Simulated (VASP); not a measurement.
# MoTe₂: forms and broadenings of the independent-particle spectrum

MoTe₂, P6_3/mmc (no. 194), 6 atoms in the cell. PBE, independent-particle dielectric function; PAW potentials Te, Mo_sv (PBE set).

## Input

INCAR.step1:
```
SYSTEM = Te2Mo
EDIFF = 1E-8
ENCUT = 290
ISMEAR = 0
KPAR = 4
LASPH = .True.
LCHARG = .False.
LEPSILON = .True.
LWAVE = .False.
PREC = Accurate
SIGMA = 0.02
```

INCAR.step2, as INCAR.step1 but for:
```
- LEPSILON = .True.
- LWAVE = .False.
+ LWAVE = .True.
+ NBANDS = 90
```

INCAR.step3:
```
SYSTEM = Te2Mo
ALGO = None
CSHIFT = 0.1
EDIFF = 1E-7
ENCUT = 290
ISMEAR = 0
ISTART = 1
KPAR = 4
LASPH = .True.
LCHARG = .False.
LOPTICS = .True.
LWAVE = .False.
NBANDS = 90
NEDOS = 2000
NELM = 1
PREC = Accurate
SIGMA = 0.02
```

INCAR.step4, as INCAR.step3 but for:
```
+ LNABLA = .True.
```

INCAR.step5, as INCAR.step4 but for:
```
- LNABLA = .True.
+ IPEAD = 2
+ LPEAD = .True.
```

INCAR.step6, as INCAR.step5 but for:
```
- IPEAD = 2
+ IPEAD = 1
```

INCAR.step7 changes the same tag again: IPEAD = 4.

INCAR.step8, as INCAR.step7 but for:
```
- CSHIFT = 0.1
- IPEAD = 4
- LPEAD = .True.
+ CSHIFT = 0.2
```

INCAR.step9, as INCAR.step8 but for:
```
- CSHIFT = 0.2
+ CSHIFT = 0.05
```

INCAR.step10 changes the same tag again: CSHIFT = 0.01.

INCAR.step11, as INCAR.step10 but for:
```
- CSHIFT = 0.01
- ISMEAR = 0
+ CSHIFT = 0.1
+ ISMEAR = -5
```

INCAR.step12, as INCAR.step11 but for:
```
- ISMEAR = -5
- SIGMA = 0.02
+ ISMEAR = 0
+ SIGMA = 0.2
```

INCAR.step13, as INCAR.step12 but for:
```
- SIGMA = 0.2
+ OMEGAMAX = 12
+ SIGMA = 0.02
```

INCAR.step14, as INCAR.step13 but for:
```
- OMEGAMAX = 12
+ OMEGAMAX = 60
```

KPOINTS:
```
k-points
0
Gamma
  8 8 2
```

POSCAR:
```
Te2Mo
1.0
    3.5182000000      0.0000000000      0.0000000000
   -1.7591000000      3.0468505756      0.0000000000
    0.0000000000      0.0000000000     13.9736000000
Te Mo
4 2
Direct
    0.6666666667      0.3333333333      0.3790000000
    0.3333333333      0.6666666667      0.8790000000
    0.6666666667      0.3333333333      0.1210000000
    0.3333333333      0.6666666667      0.6210000000
    0.6666666667      0.3333333333      0.7500000000
    0.3333333333      0.6666666667      0.2500000000
```

Commands (each step's output is kept before the next begins):
```
cat potpaw_PBE.64/Te/POTCAR potpaw_PBE.64/Mo_sv/POTCAR > POTCAR
cp INCAR.step1 INCAR
mpirun -np 4 vasp_std > vasp.out
rm WAVECAR CHG
cp INCAR.step2 INCAR
mpirun -np 4 vasp_std > vasp.out
cp INCAR.step3 INCAR
mpirun -np 4 vasp_std > vasp.out
cp INCAR.step4 INCAR
mpirun -np 4 vasp_std > vasp.out
cp INCAR.step5 INCAR
mpirun -np 4 vasp_std > vasp.out
cp INCAR.step6 INCAR
mpirun -np 4 vasp_std > vasp.out
cp INCAR.step7 INCAR
mpirun -np 4 vasp_std > vasp.out
cp INCAR.step8 INCAR
mpirun -np 4 vasp_std > vasp.out
cp INCAR.step9 INCAR
mpirun -np 4 vasp_std > vasp.out
cp INCAR.step10 INCAR
mpirun -np 4 vasp_std > vasp.out
cp INCAR.step11 INCAR
mpirun -np 4 vasp_std > vasp.out
cp INCAR.step12 INCAR
mpirun -np 4 vasp_std > vasp.out
cp INCAR.step13 INCAR
mpirun -np 4 vasp_std > vasp.out
cp INCAR.step14 INCAR
mpirun -np 4 vasp_std > vasp.out
```

## Result

- Direct gap on the mesh (eV): 1.21
- Gap on the mesh (eV): 0.80
- Bands: 90

One ground state, settings moved in the last step alone:

| Settings | ε at zero frequency | Mean energy of the absorption, weighted by Im ε (eV) | Time (s) |
|---|---|---|---|
| longitudinal form, CSHIFT 0.1 | 18.72 | 4.78 | 5 |
| transversal form (LNABLA) | 18.38 | 4.88 | 5 |
| finite differences (LPEAD), order 2 | 17.99 | 4.87 | 10 |
| finite differences (LPEAD), order 1 | 17.05 | 4.99 | 7 |
| finite differences (LPEAD), order 4 | 18.29 | 4.82 | 15 |
| CSHIFT 0.2 | 18.63 | 4.82 | 5 |
| CSHIFT 0.05 | 18.74 | 4.67 | 5 |
| CSHIFT 0.01 | 18.75 | 4.67 | 5 |
| tetrahedron method | 18.37 | 4.82 | 6 |
| SIGMA 0.2 | 18.78 | 4.78 | 6 |
| OMEGAMAX 12, which cuts the spectrum short | 18.42 | 4.76 | 6 |
| OMEGAMAX 60 | 18.72 | 4.78 | 6 |

The mean energy covers the spectrum up to 12 eV.

On the same mesh, density-functional perturbation theory with local fields gives ε = 17.11.

Limits: The 8×8×2 mesh is coarse for a spectrum: peaks stand apart that a denser mesh merges, and ε at zero frequency can be far too high; spin-orbit coupling is left out, which can matter with atoms this heavy; ε and the spectrum are means over the tensor's diagonal, which can differ by direction here.

VASP 6.6.1 took 387 s on 4 cores (Intel Xeon Platinum 8259CL @ 2.50GHz (Skylake/Cascade Lake)), a shared host.
